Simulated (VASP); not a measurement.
# LaAs (Fm-3m) in VASP: single point with r2SCAN

Aim: the single point of LaAs with r2SCAN.

All numbers are computed with VASP 6.6.1; they aren't measurements. Logs are shortened: lines on timing, memory, paths and dates and some standing lists are left out, and cuts for length are marked.

## 1. Starting point

It takes space group Fm-3m (No. 225, cubic). The conventional cell has a = 6.093 Å, b = 6.093 Å, c = 6.093 Å, α = 90.00°, β = 90.00°, γ = 90.00°. As (site symmetry m-3m) is surrounded by 6 La at 3.05 Å. La (site symmetry m-3m) is surrounded by 6 As at 3.05 Å.

## 2. Single point, r2SCAN

Contents of POSCAR:

```
LaAs
1.0
    0.0000000000      3.0464980000      3.0464980000
    3.0464980000      0.0000000000      3.0464980000
    3.0464980000      3.0464980000      0.0000000000
As La
1 1
Direct
    0.0000000000      0.0000000000      0.0000000000
    0.5000000000      0.5000000000      0.5000000000
```

Contents of INCAR.step1:

```
PREC = Accurate ; ENCUT = 520
ISMEAR = -1 ; SIGMA = 0.1
LREAL = False ; LASPH = True
NELM = 100 ; NBANDS = 15
GGA = PE ; ALGO = Normal
EDIFF = 1E-4 ; LWAVE = True
LCHARG = False
```

Contents of INCAR.step2:

```
PREC = Accurate ; ENCUT = 520
EDIFF = 1E-6 ; ISMEAR = -1
SIGMA = 0.1 ; LREAL = False
LASPH = True ; NELM = 100
ALGO = Normal ; ISIF = 2
LWAVE = False ; LCHARG = False
METAGGA = R2SCAN ; LMIXTAU = True
NBANDS = 15 ; ISTART = 1
```

Contents of KPOINTS:

```
Automatic mesh
0
Gamma
  10 10 10
```

Potentials or basis: VASP PAW PBE potentials, release 64 (As, La).

The run is started by

```console
$ cat potpaw_PBE.64/As/POTCAR potpaw_PBE.64/La/POTCAR > POTCAR
$ cp INCAR.step1 INCAR
$ mpirun -np 1 vasp_std > vasp.out
$ cp INCAR.step2 INCAR
$ mpirun -np 1 vasp_std > vasp.out
```

OUTCAR:

```text
PREC = Accurate
   ENCUT = 520
   EDIFF = 1E-6
   ISMEAR = -1
   LREAL = False
   LASPH = True
   NELM = 100
   ISIF = 2
   METAGGA = R2SCAN
   ISTART = 1

 ion  position               nearest neighbor table
   1  0.000  0.000  0.000-   2 3.05   2 3.05   2 3.05   2 3.05   2 3.05   2 3.05
   2  0.500  0.500  0.500-   1 3.05   1 3.05   1 3.05   1 3.05   1 3.05   1 3.05

  LATTYP: Found a face centered cubic cell.
 ALAT       =     6.0929960000

  Lattice vectors:

 A1 = (   0.0000000000,   3.0464980000,   3.0464980000)
 A2 = (   3.0464980000,   0.0000000000,   3.0464980000)
 A3 = (   3.0464980000,   3.0464980000,   0.0000000000)

Analysis of symmetry for initial positions (statically):
=====================================================================
 Subroutine PRICEL returns:
 Original cell was already a primitive cell.

 Routine SETGRP: Setting up the symmetry group for a
 face centered cubic supercell.

 Subroutine GETGRP returns: Found 48 space group operations
 (whereof 48 operations were pure point group operations)
 out of a pool of 48 trial point group operations.

The static configuration has the point symmetry O_h .

Analysis of symmetry for dynamics (positions and initial velocities):
=====================================================================
 Subroutine PRICEL returns:
 Original cell was already a primitive cell.

 Routine SETGRP: Setting up the symmetry group for a
 face centered cubic supercell.

 Subroutine GETGRP returns: Found 48 space group operations
 (whereof 48 operations were pure point group operations)
 out of a pool of 48 trial point group operations.

The dynamic configuration has the point symmetry O_h .

 Subroutine INISYM returns: Found 48 space group operations
 (whereof 48 operations are pure point group operations),
 and found     1 'primitive' translations

----------------------------------------------------------------------------------------

                                     Primitive cell

  volume of cell :      56.5500

  direct lattice vectors                    reciprocal lattice vectors
     0.000000000  3.046498000  3.046498000    -0.164122872  0.164122872  0.164122872
     3.046498000  0.000000000  3.046498000     0.164122872 -0.164122872  0.164122872
     3.046498000  3.046498000  0.000000000     0.164122872  0.164122872 -0.164122872

  length of vectors
     4.308398789  4.308398789  4.308398789     0.284269152  0.284269152  0.284269152

  position of ions in fractional coordinates (direct lattice)
     0.000000000  0.000000000  0.000000000
     0.500000000  0.500000000  0.500000000

  ion indices of the primitive-cell ions
   primitive index   ion index
                 1           1
                 2           2

----------------------------------------------------------------------------------------

 KPOINTS: Automatic mesh

Automatic generation of k-mesh.
 Grid dimensions read from file:
 generate k-points for:   10   10   10

 Generating k-lattice:

  Cartesian coordinates                     Fractional coordinates (reciprocal lattice)
    -0.016412287  0.016412287  0.016412287     0.100000000  0.000000000  0.000000000
     0.016412287 -0.016412287  0.016412287     0.000000000  0.100000000  0.000000000
     0.016412287  0.016412287 -0.016412287     0.000000000  0.000000000  0.100000000

  Length of vectors
     0.028426915  0.028426915  0.028426915

  Shift w.r.t. Gamma in fractional coordinates (k-lattice)
     0.000000000  0.000000000  0.000000000

 Subroutine IBZKPT returns following result:
 ===========================================

 Found     47 irreducible k-points:

 Following reciprocal coordinates:
            Coordinates               Weight
  0.000000  0.000000  0.000000      1.000000
  0.100000  0.000000  0.000000      8.000000
  0.200000  0.000000  0.000000      8.000000
  0.300000  0.000000  0.000000      8.000000
  0.400000  0.000000  0.000000      8.000000
  0.500000  0.000000  0.000000      4.000000
[... 16 lines left out ...]
  0.300000  0.300000  0.000000      6.000000
  0.400000  0.300000  0.000000     24.000000
 [... further k-points ...]
   k-points           NKPTS =     47   k-points in BZ     NKDIM =     47   number of bands    NBANDS=     15
   number of dos      NEDOS =    301   number of ions     NIONS =      2
   total plane-waves  NPLWV =  32768
   dimension x,y,z NGX =    32 NGY =   32 NGZ =   32
   dimension x,y,z NGXF=    64 NGYF=   64 NGZF=   64
   ions per type =               1   1
   NGX,Y,Z   is equivalent  to a cutoff of  12.35, 12.35, 12.35 a.u.
   NGXF,Y,Z  is equivalent  to a cutoff of  24.70, 24.70, 24.70 a.u.
 SYSTEM =  unknown system
   PREC   = accura    normal or accurate (medium, high low for compatibility)
   ISTART =      1    job   : 0-new  1-cont  2-samecut
   ICHARG =      0    charge: 1-file 2-atom 10-const
   ISPIN  =      1    spin polarized calculation?
   LNONCOLLINEAR =      F non collinear calculations
   LSORBIT =      F    spin-orbit coupling
   LASPH  =      T    aspherical Exc in radial PAW
   ENCUT  =  520.0 eV  38.22 Ry    6.18 a.u.   8.01  8.01  8.01*2*pi/ulx,y,z
   NELM   =    100;   NELMIN=  2; NELMDL=  0     # of ELM steps
   EDIFF  = 0.1E-05   stopping-criterion for ELM
   LREAL  =      F    real-space projection
   EDIFFG = 0.1E-04   stopping-criterion for IOM
   NSW    =      0    number of steps for IOM
   IBRION =     -1    ionic relax: 0-MD 1-quasi-New 2-CG
   NFREE  =      0    steps in history (QN), initial steepest desc. (CG)
   ISIF   =      2    stress and relaxation
   ISYM   =      2    0-nonsym 1-usesym 2-fastsym
   POTIM  = 0.5000    time-step for ionic-motion
   TEBEG  =    0.0;   TEEND  =   0.0 temperature during run
   PSTRESS=    0.0 pullay stress
   NELECT =      16.0000    total number of electrons
   NUPDOWN=      -1.0000    fix difference up-down
   EMIN   =  10.00;   EMAX   =-10.00  energy-range for DOS
   EFERMI =   0.00;   METHOD = LEGACY
   ISMEAR =    -1;   SIGMA  =   0.10  broadening in eV -4-tet -1-fermi 0-gaus
   EFERMI_NEDOS =   21; number of points for ismear=-14 and -15
   IALGO  =     38    algorithm
   IMIX   =      4    mixing-type and parameters
     AMIX     =   0.40;   BMIX     =  1.00
     AMIX_MAG =   1.60;   BMIX_MAG =  1.00
  volume/ion in A,a.u.               =      28.28       190.81
  Fermi-wavevector in a.u.,A,eV,Ry     =   1.074741  2.030967 15.715665  1.155069
  Thomas-Fermi vector in A             =   2.210578
   LORBIT       =      0    0 simple, 1 ext, 2 COOP (PROOUT), +10 PAW based schemes
   METAGGA = R2SCAN    functional components
   LHFCALC =     F    Hartree Fock is set to
   AEXX    =    0.0000 exact exchange contribution
   IVDW    =     0    specifies the selected vdW correction
   LEPSILON=     F    determine dielectric tensor
   LRPA    =     F    only Hartree local field effects (RPA)
 non-spin polarized calculation
  energy-cutoff  :      520.00
  volume of cell :       56.55
 maximum number of plane-waves:      1540
   NGX = 17   NGY = 17   NGZ = 17

 number of electron      15.9999999 magnetization

 Free energy of the ion-electron system (eV)
  ---------------------------------------------------
  ext. energy  EPLUGINS =         0.00000000
  ---------------------------------------------------
  free energy    TOTEN  =       -48.11493132 eV

  energy without entropy =      -48.10975620  energy(sigma->0) =      -48.11234376

 E-fermi :   6.2993     XC(G=0): -10.2283

 val. band max:        6.2780657033   @ k =   0.0000   0.0000   0.0000
 cond. band min:       6.3464813152   @ k =   0.4000   0.4000   0.0000
 fundamental gap:      0.0684156119
 Fermi energy:         6.2992934291

 k-point     1 :       0.0000    0.0000    0.0000
  band No.  band energies     occupation
      1     -26.8762      2.00000
      2     -10.0018      2.00000
      3     -10.0018      2.00000
      4     -10.0018      2.00000
      5      -4.1419      2.00000
      6       6.2781      1.10576
      7       6.2781      1.10574
      8       6.2781      1.10574
      9       8.1151      0.00000
     10       8.1151      0.00000
     11       8.1151      0.00000
     12       8.9931      0.00000
     13       8.9931      0.00000
     14       9.1311      0.00000
     15       9.7167      0.00000

 k-point     2 :       0.1000    0.0000    0.0000
  band No.  band energies     occupation
      1     -26.8718      2.00000
      2     -10.0775      2.00000
      3     -10.0051      2.00000
      4     -10.0051      2.00000
      5      -4.0051      2.00000
      6       5.7623      1.99073
      7       5.9442      1.94420
      8       5.9442      1.94420
      9       8.1460      0.00000
     10       8.2619      0.00000
     11       8.2619      0.00000
     12       9.2137      0.00000
     13       9.2137      0.00000
     14       9.2666      0.00000
     15       9.7181      0.00000

 k-point     3 :       0.2000    0.0000    0.0000
  band No.  band energies     occupation
      1     -26.8602      2.00000
      2     -10.2645      2.00000
      3     -10.0136      2.00000
      4     -10.0136      2.00000
      5      -3.6481      2.00000
      6       4.7689      2.00000
      7       5.3267      1.99988
      8       5.3267      1.99988
      9       8.2295      0.00000
     10       8.6133      0.00000
     11       8.6133      0.00000
     12       9.4481      0.00000
     13       9.4481      0.00000
     14       9.4717      0.00000
     15       9.7217      0.00000
[... 343 lines left out ...]
 k-point    23 :       0.3000    0.3000    0.0000
  band No.  band energies     occupation
      1     -26.8359      2.00000
      2     -10.3682      2.00000
      3     -10.1227      2.00000
      4     -10.1227      2.00000
      5      -3.5383      2.00000
      6       4.0002      2.00000
      7       5.8575      1.97616
      8       5.8575      1.97616
      9       6.6905      0.03922
     10       9.3243      0.00000
     11       9.4034      0.00000
     12       9.4034      0.00000
     13       9.4445      0.00000
     14       9.5737      0.00000
     15       9.9462      0.00000

 k-point    24 :       0.4000    0.3000    0.0000
  band No.  band energies     occupation
      1     -26.8267      2.00000
      2     -10.4304      2.00000
      3     -10.1581      2.00000
      4     -10.1403      2.00000
      5      -3.5226      2.00000
      6       4.1924      2.00000
      7       5.4686      1.99951
      8       5.6796      1.99594
      9       6.8875      0.00556
     10       9.3840      0.00000
     11       9.4273      0.00000
     12       9.4743      0.00000
     13       9.4832      0.00000
     14       9.6085      0.00000
     15       9.8094      0.00000

 [... further k-points ...]
[... 5 lines left out ...]
  --------------------------------------------------------------------------------------
  -------------------------------------------------------------------------------------
  Total        1.3810685      1.3810685      1.3810685     -0.0000000     -0.0000000      0.0000000
  in kB       39.1284927     39.1284927     39.1284927     -0.0000000     -0.0000000      0.0000000
  external PRESSURE =      39.1284927 kB  Pullay stress =       0.0000000 kB

 VOLUME and BASIS-vectors are now :
 -----------------------------------------------------------------------------
  energy-cutoff  :      520.00
  volume of cell :       56.55
      direct lattice vectors                 reciprocal lattice vectors
     0.000000000  3.046498000  3.046498000    -0.164122872  0.164122872  0.164122872
     3.046498000  0.000000000  3.046498000     0.164122872 -0.164122872  0.164122872
     3.046498000  3.046498000  0.000000000     0.164122872  0.164122872 -0.164122872

 POSITION                                       TOTAL-FORCE (eV/Angst)
 -----------------------------------------------------------------------------------
      0.00000      0.00000      0.00000         0.000000      0.000000     -0.000000
      3.04650      3.04650      3.04650         0.000000      0.000000      0.000000
 -----------------------------------------------------------------------------------
    total drift:                                0.000000     -0.000000      0.000000

  FREE ENERGIE OF THE ION-ELECTRON SYSTEM (eV)
  ---------------------------------------------------
  free  energy   TOTEN  =       -48.1149313238 eV

  energy  without entropy=      -48.1097562033  energy(sigma->0) =      -48.11234376
```

It took 84 s on 1 thread of Intel Xeon Platinum 8488C (Sapphire Rapids), shared host; peak memory 0.22 GiB.

Results:

```
Free energy            : -48.1149 eV
Pressure               : 3.9 GPa
Band gap on the k mesh : none (metal or under the smearing width)
```

Caveat: the PAW data sets were made with another functional, which shifts forces and pressure a little.
